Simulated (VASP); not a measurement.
# HfOs (R-3m) in VASP: further runs, part 2 of 2

VASP 6.6.1.

## Step 3: Single point, r2SCAN

The input, POSCAR:

```
HfOs
1.0
    3.2797408913     -0.3509685825     -0.3509685825
   -0.3509685825      3.2797408913     -0.3509685825
   -0.3509685825     -0.3509685825      3.2797408913
Hf Os
1 1
Direct
    0.0000000000      0.0000000000      0.0000000000
    0.5000000000      0.5000000000      0.5000000000
```

The input, INCAR.step1:

```
ALGO = Normal
EDIFF = 1E-4
ENCUT = 520
GGA = PE
ISMEAR = 0
LASPH = T
LCHARG = F
LREAL = F
LWAVE = T
NBANDS = 16
NELM = 80
PREC = Accurate
SIGMA = 0.15
```

The input, INCAR.step2:

```
ALGO = Normal
EDIFF = 1E-6
ENCUT = 520
ISIF = 2
ISMEAR = 0
ISTART = 1
LASPH = T
LCHARG = F
LMIXTAU = T
LREAL = F
LWAVE = F
METAGGA = R2SCAN
NBANDS = 16
NELM = 80
PREC = Accurate
SIGMA = 0.15
```

The input, KPOINTS:

```
k-points
0
Gamma
  16 16 16
```

Potentials or basis: VASP PAW PBE potentials, release 64 (Hf_pv, Os).

On the command line:

```
cat potpaw_PBE.64/Hf_pv/POTCAR potpaw_PBE.64/Os/POTCAR > POTCAR
cp INCAR.step1 INCAR
mpirun -np 1 vasp_std > vasp.out
cp INCAR.step2 INCAR
mpirun -np 1 vasp_std > vasp.out
```

OUTCAR:

```text
EDIFF = 1E-6
   ENCUT = 520
   ISIF = 2
   ISMEAR = 0
   ISTART = 1
   LASPH = T
   LREAL = F
   METAGGA = R2SCAN
   NELM = 80
   PREC = Accurate

 ion  position               nearest neighbor table
   1  0.000  0.000  0.000-   2 2.23   2 2.23   2 3.06   2 3.06   2 3.06   2 3.06   2 3.06   2 3.06

   2  0.500  0.500  0.500-   1 2.23   1 2.23   1 3.06   1 3.06   1 3.06   1 3.06   1 3.06   1 3.06

  LATTYP: Found a trigonal (rhomboedric) cell.
 ALAT       =     3.3170858002
 COS(alpha) =    -0.1980352223

  Lattice vectors:

 A1 = (   3.2797408913,  -0.3509685825,  -0.3509685825)
 A2 = (  -0.3509685825,   3.2797408913,  -0.3509685825)
 A3 = (  -0.3509685825,  -0.3509685825,   3.2797408913)

Analysis of symmetry for initial positions (statically):
=====================================================================
 Subroutine PRICEL returns:
 Original cell was already a primitive cell.

 Routine SETGRP: Setting up the symmetry group for a
 trigonal (rhombohedral) supercell.

 Subroutine GETGRP returns: Found 12 space group operations
 (whereof 12 operations were pure point group operations)
 out of a pool of 12 trial point group operations.

The static configuration has the point symmetry D_3d.

Analysis of symmetry for dynamics (positions and initial velocities):
=====================================================================
 Subroutine PRICEL returns:
 Original cell was already a primitive cell.

 Routine SETGRP: Setting up the symmetry group for a
 trigonal (rhombohedral) supercell.

 Subroutine GETGRP returns: Found 12 space group operations
 (whereof 12 operations were pure point group operations)
 out of a pool of 12 trial point group operations.

The dynamic configuration has the point symmetry D_3d.

 Subroutine INISYM returns: Found 12 space group operations
 (whereof 12 operations are pure point group operations),
 and found     1 'primitive' translations

----------------------------------------------------------------------------------------

                                     Primitive cell

  volume of cell :      33.9807

  direct lattice vectors                    reciprocal lattice vectors
     3.279740891 -0.350968583 -0.350968583     0.312927884  0.037499623  0.037499623
    -0.350968583  3.279740891 -0.350968583     0.037499623  0.312927884  0.037499623
    -0.350968583 -0.350968583  3.279740891     0.037499623  0.037499623  0.312927884

  length of vectors
     3.317085800  3.317085800  3.317085800     0.317389830  0.317389830  0.317389830

  position of ions in fractional coordinates (direct lattice)
     0.000000000  0.000000000  0.000000000
     0.500000000  0.500000000  0.500000000

  ion indices of the primitive-cell ions
   primitive index   ion index
                 1           1
                 2           2

----------------------------------------------------------------------------------------

 KPOINTS: k-points

Automatic generation of k-mesh.
 Grid dimensions read from file:
 generate k-points for:   16   16   16

 Generating k-lattice:

  Cartesian coordinates                     Fractional coordinates (reciprocal lattice)
     0.019557993  0.002343726  0.002343726     0.062500000 -0.000000000  0.000000000
     0.002343726  0.019557993  0.002343726    -0.000000000  0.062500000  0.000000000
     0.002343726  0.002343726  0.019557993     0.000000000  0.000000000  0.062500000

  Length of vectors
     0.019836864  0.019836864  0.019836864

  Shift w.r.t. Gamma in fractional coordinates (k-lattice)
     0.000000000  0.000000000  0.000000000

 Subroutine IBZKPT returns following result:
 ===========================================

 Found    417 irreducible k-points:

 Following reciprocal coordinates:
            Coordinates               Weight
  0.000000  0.000000  0.000000      1.000000
  0.062500 -0.000000 -0.000000      6.000000
  0.125000 -0.000000 -0.000000      6.000000
  0.187500 -0.000000 -0.000000      6.000000
  0.250000 -0.000000 -0.000000      6.000000
  0.312500 -0.000000 -0.000000      6.000000
[... 16 lines left out ...]
 -0.125000  0.062500  0.000000     12.000000
 -0.062500  0.062500  0.000000      6.000000
 [... further k-points ...]
   k-points           NKPTS =    417   k-points in BZ     NKDIM =    417   number of bands    NBANDS=     16
   number of dos      NEDOS =    301   number of ions     NIONS =      2
   total plane-waves  NPLWV =  21952
   dimension x,y,z NGX =    28 NGY =   28 NGZ =   28
   dimension x,y,z NGXF=    56 NGYF=   56 NGZF=   56
   ions per type =               1   1
   NGX,Y,Z   is equivalent  to a cutoff of  14.03, 14.03, 14.03 a.u.
   NGXF,Y,Z  is equivalent  to a cutoff of  28.07, 28.07, 28.07 a.u.
 SYSTEM =  unknown system
   PREC   = accura    normal or accurate (medium, high low for compatibility)
   ISTART =      1    job   : 0-new  1-cont  2-samecut
   ICHARG =      0    charge: 1-file 2-atom 10-const
   ISPIN  =      1    spin polarized calculation?
   LNONCOLLINEAR =      F non collinear calculations
   LSORBIT =      F    spin-orbit coupling
   LASPH  =      T    aspherical Exc in radial PAW
   ENCUT  =  520.0 eV  38.22 Ry    6.18 a.u.   6.17  6.17  6.17*2*pi/ulx,y,z
   NELM   =     80;   NELMIN=  2; NELMDL=  0     # of ELM steps
   EDIFF  = 0.1E-05   stopping-criterion for ELM
   LREAL  =      F    real-space projection
   EDIFFG = 0.1E-04   stopping-criterion for IOM
   NSW    =      0    number of steps for IOM
   IBRION =     -1    ionic relax: 0-MD 1-quasi-New 2-CG
   NFREE  =      0    steps in history (QN), initial steepest desc. (CG)
   ISIF   =      2    stress and relaxation
   ISYM   =      2    0-nonsym 1-usesym 2-fastsym
   POTIM  = 0.5000    time-step for ionic-motion
   TEBEG  =    0.0;   TEEND  =   0.0 temperature during run
   PSTRESS=    0.0 pullay stress
   NELECT =      18.0000    total number of electrons
   NUPDOWN=      -1.0000    fix difference up-down
   EMIN   =  10.00;   EMAX   =-10.00  energy-range for DOS
   EFERMI =   0.00;   METHOD = LEGACY
   ISMEAR =     0;   SIGMA  =   0.15  broadening in eV -4-tet -1-fermi 0-gaus
   EFERMI_NEDOS =   21; number of points for ismear=-14 and -15
   IALGO  =     38    algorithm
   IMIX   =      4    mixing-type and parameters
     AMIX     =   0.40;   BMIX     =  1.00
     AMIX_MAG =   1.60;   BMIX_MAG =  1.00
  volume/ion in A,a.u.               =      16.99       114.66
  Fermi-wavevector in a.u.,A,eV,Ry     =   1.324610  2.503150 23.872671  1.754592
  Thomas-Fermi vector in A             =   2.454132
   LORBIT       =      0    0 simple, 1 ext, 2 COOP (PROOUT), +10 PAW based schemes
   METAGGA = R2SCAN    functional components
   LHFCALC =     F    Hartree Fock is set to
   AEXX    =    0.0000 exact exchange contribution
   IVDW    =     0    specifies the selected vdW correction
   LEPSILON=     F    determine dielectric tensor
   LRPA    =     F    only Hartree local field effects (RPA)
 non-spin polarized calculation
 Gauss-broadening in eV      SIGMA  =   0.15
  energy-cutoff  :      520.00
  volume of cell :       33.98
 maximum number of plane-waves:       942
 NGX is ok and might be reduce to    28
   NGX = 13   NGY = 13   NGZ = 13

 number of electron      17.9999999 magnetization

 Free energy of the ion-electron system (eV)
  ---------------------------------------------------
  ext. energy  EPLUGINS =         0.00000000
  ---------------------------------------------------
  free energy    TOTEN  =       -96.77648545 eV

  energy without entropy =      -96.76921050  energy(sigma->0) =      -96.77284798

 E-fermi :   7.0421     XC(G=0): -13.6872

 val. band max:        7.0244416342   @ k =   0.5000   0.5000   0.5000
 cond. band min:       7.0507769625   @ k =  -0.1250   0.5000   0.0625
 fundamental gap:      0.0263353282
 Fermi energy:         7.0421032753

 k-point     1 :       0.0000    0.0000    0.0000
  band No.  band energies     occupation
      1     -24.7997      2.00000
      2     -24.5085      2.00000
      3     -24.5085      2.00000
      4      -2.1961      2.00000
      5       1.0490      2.00000
      6       1.0490      2.00000
[... 8 lines left out ...]
     15      15.1477      0.00000
     16      15.1477      0.00000
[... 419 lines left out ...]
 k-point    24 :      -0.0625    0.0625    0.0000
  band No.  band energies     occupation
      1     -24.8030      2.00000
      2     -24.5228      2.00000
      3     -24.5113      2.00000
      4      -2.0509      2.00000
      5       1.0866      2.00000
      6       1.1424      2.00000
[... 8 lines left out ...]
     15      15.5353      0.00000
     16      16.9273      0.00000

 [... further k-points ...]

------------------------ aborting loop because EDIFF is reached ----------------------------------------

  FORCE on cell =-STRESS in cart. coord.  units (eV):
  Direction    XX          YY          ZZ          XY          YZ          ZX
  --------------------------------------------------------------------------------------
  -------------------------------------------------------------------------------------
  Total        7.6012385      7.6012385      7.6012385     11.0182343     11.0182343     11.0182343
  in kB      358.3951281    358.3951281    358.3951281    519.5050115    519.5050115    519.5050115
  external PRESSURE =     358.3951281 kB  Pullay stress =       0.0000000 kB

 VOLUME and BASIS-vectors are now :
 -----------------------------------------------------------------------------
  energy-cutoff  :      520.00
  volume of cell :       33.98
      direct lattice vectors                 reciprocal lattice vectors
     3.279740891 -0.350968583 -0.350968583     0.312927884  0.037499623  0.037499623
    -0.350968583  3.279740891 -0.350968583     0.037499623  0.312927884  0.037499623
    -0.350968583 -0.350968583  3.279740891     0.037499623  0.037499623  0.312927884

 POSITION                                       TOTAL-FORCE (eV/Angst)
 -----------------------------------------------------------------------------------
      0.00000      0.00000      0.00000        -0.000000      0.000000     -0.000000
      1.28890      1.28890      1.28890         0.000000     -0.000000      0.000000
 -----------------------------------------------------------------------------------
    total drift:                               -0.000000      0.000000      0.000000

  FREE ENERGIE OF THE ION-ELECTRON SYSTEM (eV)
  ---------------------------------------------------
  free  energy   TOTEN  =       -96.7764854525 eV

  energy  without entropy=      -96.7692105019  energy(sigma->0) =      -96.77284798
```

It took 11 min on 1 thread of Intel Xeon 6975P-C (Granite Rapids), shared host; peak memory 0.37 GiB.

Results:

| Quantity | Value |
| --- | --- |
| Free energy | -96.7765 eV |
| Pressure | 35.8 GPa |
| Band gap on the k mesh | zero (bands 9 and 10 overlap by 1.33 eV) |

Caveat: the cell stands under pressure; the PAW data sets were made with another functional, which shifts forces and pressure a little; spin-orbit coupling is left out, which moves the levels of the heavy elements.

## Step 4: Single point, r2SCAN

The input, POSCAR:

```
HfOs
1.0
    3.2832531384      0.3947606413      0.3947606413
    0.3947606413      3.2832531384      0.3947606413
    0.3947606413      0.3947606413      3.2832531384
Hf Os
1 1
Direct
    0.0000000000      0.0000000000      0.0000000000
    0.5000000000      0.5000000000      0.5000000000
```

The input, INCAR.step1:

```
SYSTEM = HfOs
PREC     = Accurate       ! precision mode
ENCUT    = 520            ! plane-wave cutoff, eV
ISMEAR   = 0              ! smearing method
SIGMA    = 0.15           ! smearing width, eV
LREAL    = .FALSE.        ! projectors in reciprocal space
LASPH    = .TRUE.         ! aspherical terms in the spheres
NELM     = 80             ! most SCF steps
NBANDS   = 16             ! bands
GGA      = PE             ! functional
ALGO     = Normal         ! electronic algorithm
EDIFF    = 1E-4           ! SCF threshold, eV
LWAVE    = .TRUE.         ! write WAVECAR
LCHARG   = .FALSE.        ! write CHGCAR
```

The input, INCAR.step2:

```
SYSTEM = HfOs
PREC     = Accurate       ! precision mode
ENCUT    = 520            ! plane-wave cutoff, eV
EDIFF    = 1E-6           ! SCF threshold, eV
ISMEAR   = 0              ! smearing method
SIGMA    = 0.15           ! smearing width, eV
LREAL    = .FALSE.        ! projectors in reciprocal space
LASPH    = .TRUE.         ! aspherical terms in the spheres
NELM     = 80             ! most SCF steps
ALGO     = Normal         ! electronic algorithm
ISIF     = 2              ! what is computed and relaxed
LWAVE    = .FALSE.        ! write WAVECAR
LCHARG   = .FALSE.        ! write CHGCAR
METAGGA  = R2SCAN         ! meta-GGA
LMIXTAU  = .TRUE.       
NBANDS   = 16             ! bands
ISTART   = 1
```

The input, KPOINTS:

```
Automatic mesh
0
G
  16 16 16
  0 0 0
```

On the command line:

```
cat potpaw_PBE.64/Hf_pv/POTCAR potpaw_PBE.64/Os/POTCAR > POTCAR
cp INCAR.step1 INCAR
mpirun -np 1 vasp_std > vasp.out
cp INCAR.step2 INCAR
mpirun -np 1 vasp_std > vasp.out
```

It took 13 min on 1 thread of Intel Xeon 6975P-C (Granite Rapids), shared host; peak memory 0.37 GiB.

The run converged. Its results:

```yaml
Free_energy: -98.4970 eV
Pressure: 14.5 GPa
Band_gap_on_the_k_mesh: zero (bands 9 and 10 overlap by 1.09 eV)
```

Stress tensor (GPa, compression positive):
```
 14.49 -14.05 -14.05
-14.05  14.49 -14.05
-14.05 -14.05  14.49
```

Levels at points of the mesh, in eV from the Fermi level:
| k point | band 7 | band 8 | band 9 | band 10 | band 11 | band 12 |
| --- | --- | --- | --- | --- | --- | --- |
| (0.00, 0.00, 0.00) | -3.92 | -3.92 | -1.41 | 4.25 | 4.41 | 4.41 |
| (0.50, 0.00, 0.00) | -1.77 | -1.73 | -1.37 | -0.83 | 0.87 | 2.01 |
| (0.50, 0.50, 0.00) | -3.78 | -0.47 | 0.01 | 0.51 | 2.88 | 4.51 |
| (0.50, 0.50, 0.50) | -2.80 | -1.06 | -1.06 | -0.04 | -0.04 | 3.21 |

Caveat: the cell stands under pressure; the PAW data sets were made with another functional, which shifts forces and pressure a little; spin-orbit coupling is left out, which moves the levels of the heavy elements.

## Step 5: Summary

```csv
cell,gap on the mesh (eV),pressure (GPa)
"a = 3.534 Å, angles 109.5°, 2 atoms",none,187.3
"a = 3.317 Å, angles 101.4°, 2 atoms",none,35.8
"a = 3.330 Å, angles 75.7°, 2 atoms",none,14.5
```

Alike in all rows: task single point; level r2SCAN; potentials or basis VASP PAW PBE potentials, release 64 (Hf_pv, Os); no spin polarisation; k mesh 16 × 16 × 16; cutoff (eV) 520; smearing gaussian 0.15 eV.

Caveats: the cell stands under pressure; the PAW data sets were made with another functional, which shifts forces and pressure a little; spin-orbit coupling is left out, which moves the levels of the heavy elements; atoms lie so close that the PAW spheres overlap strongly, which falsifies energies and pressures (at least some runs).

Total energies depend on the potentials used, so only differences within one code and one set of settings carry meaning.

The gap in the log of VASP goes by the Fermi energy; the results here count the filled bands.